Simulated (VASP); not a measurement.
# Band gap of ZnWO4: cutoff, mesh and cell, part 2 of 2

Aim: test what besides the functional moves the gap of ZnWO4. The starting structure is a measured crystal structure from the Crystallography Open Database. Cell and atoms stay as given unless a step says otherwise.

VASP 6.6.1.

Results so far: reference 2.753 eV; cell and atoms relaxed by LDA 2.709 eV.

## Step 4: Bands with no band path

Level of this step: LDA; plane waves and PAW (W, Zn, O) (VASP).

Against step 2 the input has no band path (also changed: NBANDS).

INCAR reads:

```
SYSTEM = ZnWO4
PREC = Accurate
ENCUT = 460
EDIFF = 1E-06
NELM = 100
ISMEAR = 0
SIGMA = 0.03
LREAL = .FALSE.
ALGO = Normal
GGA = CA
NBANDS = 54
LORBIT = 11
LWAVE = .FALSE.
LCHARG = .FALSE.
KPAR = 8
LASPH = .TRUE.
```

POSCAR reads:

```
ZnWO4
1.0
    4.6986000000      0.0000000000      0.0000000000
    0.0000000000      5.7293000000      0.0000000000
   -0.0529884090      0.0000000000      4.9364156144
W Zn O
2 2 8
Direct
    0.0000000000      0.8174200000      0.7500000000
    0.0000000000      0.1825800000      0.2500000000
    0.5000000000      0.3160000000      0.7500000000
    0.5000000000      0.6840000000      0.2500000000
    0.2565000000      0.6223000000      0.8996000000
    0.7435000000      0.6223000000      0.6004000000
    0.7435000000      0.3777000000      0.1004000000
    0.2565000000      0.3777000000      0.3996000000
    0.2169000000      0.8949000000      0.4363000000
    0.7831000000      0.8949000000      0.0637000000
    0.7831000000      0.1051000000      0.5637000000
    0.2169000000      0.1051000000      0.9363000000
```

KPOINTS reads:

```
Automatic mesh
0
Gamma
6 4 4
0 0 0
```

The projector-augmented-wave data sets are W, Zn and O (LDA family, release 64).

On the command line:

```sh
$ mpirun -np 8 vasp_std
```

The log of the run:

```text
[... set-up lines as in an earlier step ...]
 entering main loop
       N       E                     dE             d eps       ncg     rms          rms(c)
DAV:   1     0.878374289964E+03    0.87837E+03   -0.37580E+04  4536   0.168E+03
DAV:   2     0.182090955198E+02   -0.86017E+03   -0.80757E+03  4848   0.461E+02
DAV:   3    -0.115340632301E+03   -0.13355E+03   -0.13066E+03  4936   0.182E+02
DAV:   4    -0.121318242148E+03   -0.59776E+01   -0.59177E+01  5408   0.425E+01
[...]
DAV:  13    -0.101258337422E+03   -0.32071E-05   -0.32528E-04  6606   0.214E-01    0.247E-02
DAV:  14    -0.101258327163E+03    0.10259E-04   -0.65501E-05  6116   0.644E-02    0.180E-02
DAV:  15    -0.101258327542E+03   -0.37929E-06   -0.45788E-06  4722   0.254E-02
   1 F= -.10125833E+03 E0= -.10125833E+03  d E =-.455106E-16
```

Run time: 29 s. Hardware: 8 MPI ranks of AMD EPYC 9R14 (Zen 4), shared host; peak memory 2.6 GiB.

OUTCAR, selected parts (step 4):

```text
  Total       -6.8797330     -6.5980912     -6.9029819      0.0000000      0.0000000      0.0120852
  in kB      -82.9469478    -79.5512745    -83.2272537      0.0000000      0.0000000      0.1457080
  external PRESSURE =     -81.9084920 kB  Pullay stress =       0.0000000 kB

 POSITION                                       TOTAL-FORCE (eV/Angst)
 -----------------------------------------------------------------------------------
     -0.03974      4.68324      3.70231        -0.000000      0.117138      0.000000
     -0.01325      1.04606      1.23410        -0.000000     -0.117138      0.000000
      2.30956      1.81046      3.70231        -0.000000      0.129784      0.000000
      2.33605      3.91884      1.23410        -0.000000     -0.129784      0.000000
      1.15752      3.56534      4.44080         0.088535      0.075953      0.111890
      3.46159      3.56534      2.96382        -0.088535      0.075953     -0.111890
      3.48809      2.16396      0.49562        -0.088535     -0.075953     -0.111890
      1.18402      2.16396      1.97259         0.088535     -0.075953      0.111890
      0.99601      5.12715      2.15376        -0.131455      0.004500     -0.060334
      3.67610      5.12715      0.31445         0.131455      0.004500      0.060334
      3.64960      0.60215      2.78266         0.131455     -0.004500      0.060334
      0.96951      0.60215      4.62197        -0.131455     -0.004500     -0.060334
 -----------------------------------------------------------------------------------
    total drift:                                0.000000     -0.000000      0.000000

  FREE ENERGIE OF THE ION-ELECTRON SYSTEM (eV)
  ---------------------------------------------------
  free  energy   TOTEN  =      -101.2583275420 eV

  energy  without entropy=     -101.2583275420  energy(sigma->0) =     -101.25832754

[... 1 part as in an earlier step ...]

[... 2 further parts left out ...]
[key lines of the parts left out:]
E-fermi :   1.8143
```

With no band path the gap is 2.753 eV, +0.001 eV from the reference, read on the mesh alone.

## Step 5: Bands with a cutoff of 640 eV

Against step 2 the input has ENCUT = 640.

INCAR, as its differences from that of step 4:

```diff
@@ -2,3 +2,3 @@
 PREC = Accurate
-ENCUT = 460
+ENCUT = 640
 EDIFF = 1E-06
@@ -10,3 +10,3 @@
 GGA = CA
-NBANDS = 54
+NBANDS = 70
 LORBIT = 11
```

POSCAR is that of step 4.

KPOINTS is that of step 4.

KPOINTS_OPT reads:

```
Line mode
8
Line-mode
Reciprocal
  0.00000000   0.00000000   0.00000000 GAMMA
  0.00000000   0.00000000   0.50000000 Y

  0.00000000   0.00000000   0.50000000 Y
 -0.49494908   0.00000000   0.50558178 H

 -0.49494908   0.00000000   0.50558178 H
 -0.50000000   0.00000000   0.50000000 C

 -0.50000000   0.00000000   0.50000000 C
 -0.50000000   0.50000000   0.50000000 E

 -0.50000000   0.50000000   0.50000000 E
 -0.50505092   0.50000000   0.49441822 M1

 -0.50505092   0.50000000   0.49441822 M1
 -0.50000000   0.50000000   0.00000000 A

 -0.50000000   0.50000000   0.00000000 A
 -0.50000000   0.00000000   0.00000000 X

 -0.50000000   0.00000000   0.00000000 X
 -0.50505092   0.00000000   0.49441822 H1

 -0.49494908   0.50000000   0.50558178 M
  0.00000000   0.50000000   0.50000000 D

  0.00000000   0.50000000   0.50000000 D
  0.00000000   0.50000000   0.00000000 Z

  0.00000000   0.00000000   0.50000000 Y
  0.00000000   0.50000000   0.50000000 D
```

On the command line:

```sh
$ mpirun -np 8 vasp_std
```

The log of the run:

```text
[... set-up lines as in an earlier step ...]
 entering main loop
       N       E                     dE             d eps       ncg     rms          rms(c)
DAV:   1     0.999782814365E+03    0.99978E+03   -0.42975E+04  5896   0.164E+03
DAV:   2     0.473041165634E+02   -0.95248E+03   -0.84887E+03  6048   0.449E+02
DAV:   3    -0.113696927471E+03   -0.16100E+03   -0.15405E+03  6502   0.172E+02
DAV:   4    -0.121394252496E+03   -0.76973E+01   -0.76337E+01  6780   0.410E+01
[...]
DAV:  14    -0.101268463010E+03    0.63840E-06   -0.22810E-05  7258   0.340E-02    0.293E-02
DAV:  15    -0.101268461759E+03    0.12515E-05   -0.26936E-06  5558   0.247E-02    0.549E-03
DAV:  16    -0.101268461754E+03    0.51932E-08   -0.65728E-07  3600   0.419E-03
   1 F= -.10126846E+03 E0= -.10126846E+03  d E =-.108178E-23
 Start KPOINTS_OPT (optional k-point list driver)
k-point batch [1-42\88]
       N       E                     dE             ncg
DAV:   1     0.301143542224E+05   -0.68363E+05     5918
DAV:   2    -0.778807109072E+04   -0.37902E+05     5992
DAV:   3    -0.141900348019E+05   -0.64020E+04     6586
DAV:   4    -0.145108903335E+05   -0.32086E+03     6878
DAV:   5    -0.145137863894E+05   -0.28961E+01     6716
DAV:   6    -0.145138198381E+05   -0.33449E-01     6628
DAV:   7    -0.145138204195E+05   -0.58136E-03     6916
DAV:   8    -0.145138204311E+05   -0.11624E-04     5574
DAV:   9    -0.145138204317E+05   -0.56233E-06     4772
[...]
k-point batch [85-88\88]
       N       E                     dE             ncg
DAV:   1     0.871927887277E+05   -0.59496E+04      560
DAV:   2     0.835933697189E+05   -0.35994E+04      576
DAV:   3     0.829846581656E+05   -0.60871E+03      648
DAV:   4     0.829549947529E+05   -0.29663E+02      656
DAV:   5     0.829547443875E+05   -0.25037E+00      656
DAV:   6     0.829547416196E+05   -0.27679E-02      646
DAV:   7     0.829547415721E+05   -0.47478E-04      656
DAV:   8     0.829547415712E+05   -0.90383E-06      506
```

Wall time 2 min (8 MPI ranks); peak memory 6.2 GiB; 16 min of CPU time.

OUTCAR, selected parts (step 5):

```text
  Total       -6.4075407     -6.0951426     -6.4497220      0.0000000      0.0000000      0.0356821
  in kB      -77.2538628    -73.4873682    -77.7624298      0.0000000      0.0000000      0.4302091
  external PRESSURE =     -76.1678870 kB  Pullay stress =       0.0000000 kB

 POSITION                                       TOTAL-FORCE (eV/Angst)
 -----------------------------------------------------------------------------------
     -0.03974      4.68324      3.70231         0.000000      0.118297     -0.000000
     -0.01325      1.04606      1.23410         0.000000     -0.118297     -0.000000
      2.30956      1.81046      3.70231         0.000000      0.134031     -0.000000
      2.33605      3.91884      1.23410         0.000000     -0.134031     -0.000000
      1.15752      3.56534      4.44080         0.087942      0.075049      0.112129
      3.46159      3.56534      2.96382        -0.087942      0.075049     -0.112129
      3.48809      2.16396      0.49562        -0.087942     -0.075049     -0.112129
      1.18402      2.16396      1.97259         0.087942     -0.075049      0.112129
      0.99601      5.12715      2.15376        -0.134159      0.002419     -0.056337
      3.67610      5.12715      0.31445         0.134159      0.002419      0.056337
      3.64960      0.60215      2.78266         0.134159     -0.002419      0.056337
      0.96951      0.60215      4.62197        -0.134159     -0.002419     -0.056337
 -----------------------------------------------------------------------------------
    total drift:                                0.000000      0.000000      0.000000

  FREE ENERGIE OF THE ION-ELECTRON SYSTEM (eV)
  ---------------------------------------------------
  free  energy   TOTEN  =      -101.2684617537 eV

  energy  without entropy=     -101.2684617537  energy(sigma->0) =     -101.26846175

[... 1 part as in an earlier step ...]

[... 2 further parts left out ...]
[key lines of the parts left out:]
E-fermi :   1.8546
```

With a cutoff of 640 eV the gap is 2.754 eV, +0.001 eV from the reference.

## Step 6: Bands with a 6×6×6 mesh

Against step 2 the input has a 6×6×6 mesh.

INCAR, as its differences from that of step 5:

```diff
@@ -2,3 +2,3 @@
 PREC = Accurate
-ENCUT = 640
+ENCUT = 460
 EDIFF = 1E-06
```

POSCAR is that of step 5.

KPOINTS reads:

```
Automatic mesh
0
Gamma
6 6 6
0 0 0
```

KPOINTS_OPT is that of step 5.

On the command line:

```sh
$ mpirun -np 8 vasp_std
```

The log of the run:

```text
[... set-up lines as in an earlier step ...]
 entering main loop
       N       E                     dE             d eps       ncg     rms          rms(c)
DAV:   1     0.827652450971E+03    0.82765E+03   -0.34966E+04 11214   0.129E+03
DAV:   2     0.104680568691E+02   -0.81718E+03   -0.72957E+03 11784   0.374E+02
DAV:   3    -0.116527384624E+03   -0.12700E+03   -0.12244E+03 12460   0.146E+02
DAV:   4    -0.121391330821E+03   -0.48639E+01   -0.48348E+01 12900   0.316E+01
[...]
DAV:  14    -0.101258205715E+03    0.37892E-06   -0.22895E-05 13818   0.344E-02    0.306E-02
DAV:  15    -0.101258204414E+03    0.13013E-05   -0.27907E-06 10782   0.238E-02    0.554E-03
DAV:  16    -0.101258204417E+03   -0.37053E-08   -0.59825E-07  6854   0.387E-03
   1 F= -.10125820E+03 E0= -.10125820E+03  d E =-.314376E-23
 Start KPOINTS_OPT (optional k-point list driver)
k-point batch [1-80\88]
       N       E                     dE             ncg
DAV:   1     0.441962656224E+05   -0.11131E+06    11228
DAV:   2    -0.175066359308E+05   -0.61703E+05    11624
DAV:   3    -0.272488871997E+05   -0.97423E+04    12636
DAV:   4    -0.276458364485E+05   -0.39695E+03    13046
DAV:   5    -0.276491509882E+05   -0.33145E+01    12928
DAV:   6    -0.276491915019E+05   -0.40514E-01    12798
DAV:   7    -0.276491922274E+05   -0.72549E-03    13136
DAV:   8    -0.276491922421E+05   -0.14654E-04    10252
DAV:   9    -0.276491922429E+05   -0.81501E-06     8986
k-point batch [81-88\88]
       N       E                     dE             ncg
DAV:   1     0.155249467101E+06   -0.97866E+04     1120
DAV:   2     0.149102206518E+06   -0.61473E+04     1160
DAV:   3     0.148148836412E+06   -0.95337E+03     1268
DAV:   4     0.148111034705E+06   -0.37802E+02     1288
DAV:   5     0.148110724942E+06   -0.30976E+00     1312
DAV:   6     0.148110721286E+06   -0.36561E-02     1260
DAV:   7     0.148110721222E+06   -0.63884E-04     1338
DAV:   8     0.148110721221E+06   -0.12782E-05      970
DAV:   9     0.148110721221E+06   -0.70402E-07      900
```

Run time: 95 s. Hardware: 8 MPI ranks; peak memory 6.5 GiB; 13 min of CPU time.

Parts of OUTCAR (step 6):

```text
  Total       -6.8735913     -6.5827983     -6.8969534      0.0000000      0.0000000      0.0192062
  in kB      -82.8728995    -79.3668925    -83.1545697      0.0000000      0.0000000      0.2315640
  external PRESSURE =     -81.7981205 kB  Pullay stress =       0.0000000 kB

 POSITION                                       TOTAL-FORCE (eV/Angst)
 -----------------------------------------------------------------------------------
     -0.03974      4.68324      3.70231        -0.000000      0.116698     -0.000000
     -0.01325      1.04606      1.23410        -0.000000     -0.116698     -0.000000
      2.30956      1.81046      3.70231        -0.000000      0.129795     -0.000000
      2.33605      3.91884      1.23410        -0.000000     -0.129795     -0.000000
      1.15752      3.56534      4.44080         0.088339      0.076236      0.111599
      3.46159      3.56534      2.96382        -0.088339      0.076236     -0.111599
      3.48809      2.16396      0.49562        -0.088339     -0.076236     -0.111599
      1.18402      2.16396      1.97259         0.088339     -0.076236      0.111599
      0.99601      5.12715      2.15376        -0.131357      0.004033     -0.060278
      3.67610      5.12715      0.31445         0.131357      0.004033      0.060278
      3.64960      0.60215      2.78266         0.131357     -0.004033      0.060278
      0.96951      0.60215      4.62197        -0.131357     -0.004033     -0.060278
 -----------------------------------------------------------------------------------
    total drift:                                0.000000     -0.000000      0.000000

  FREE ENERGIE OF THE ION-ELECTRON SYSTEM (eV)
  ---------------------------------------------------
  free  energy   TOTEN  =      -101.2582044174 eV

  energy  without entropy=     -101.2582044174  energy(sigma->0) =     -101.25820442

[... 1 part as in an earlier step ...]

[... 2 further parts left out ...]
[key lines of the parts left out:]
E-fermi :   1.8516
```

With a 6×6×6 mesh the gap is 2.753 eV, +0.000 eV from the reference.

## Step 7: Comparison

```csv
run,gap (eV),change (eV),core minutes
reference,2.753,-,9.87
cell and atoms relaxed by LDA,2.709,-0.043,8.8
no band path,2.753,0.001,3.87
a cutoff of 640 eV,2.754,0.001,15.7
a 6×6×6 mesh,2.753,0.0,12.7
```

Core minutes are wall time times ranks of the run shown, on a shared host.

## Step 8: Results

```json
{
 "reference gap": "2.753 eV",
 "gap with cell and atoms relaxed by LDA": "2.709 eV",
 "gap with no band path": "2.753 eV",
 "gap with a cutoff of 640 eV": "2.754 eV",
 "gap with a 6×6×6 mesh": "2.753 eV"
}
```

In words: Among the runs that read a gap along the path, the one with cell and atoms relaxed by LDA moves it most, by -0.043 eV. On finer settings it changes by +0.001 eV with a cutoff of 640 eV and +0.000 eV with a 6×6×6 mesh, not denser along every axis. The functional's own error isn't tested here. Further runs on this material are not shown.

[Lines on the potential files, build, host, timing and source positions are cut from VASP's logs without a mark.]

[Logs are printed without paths, hosts, clocks, repeated set-up lines and the standing remarks that a program may print on its own settings, such as how far it seeks lower states.]

[Hosts, paths, dates, database ids (printed as entryN), source tags and the programs' standing remarks are cut or masked in the printed files.]
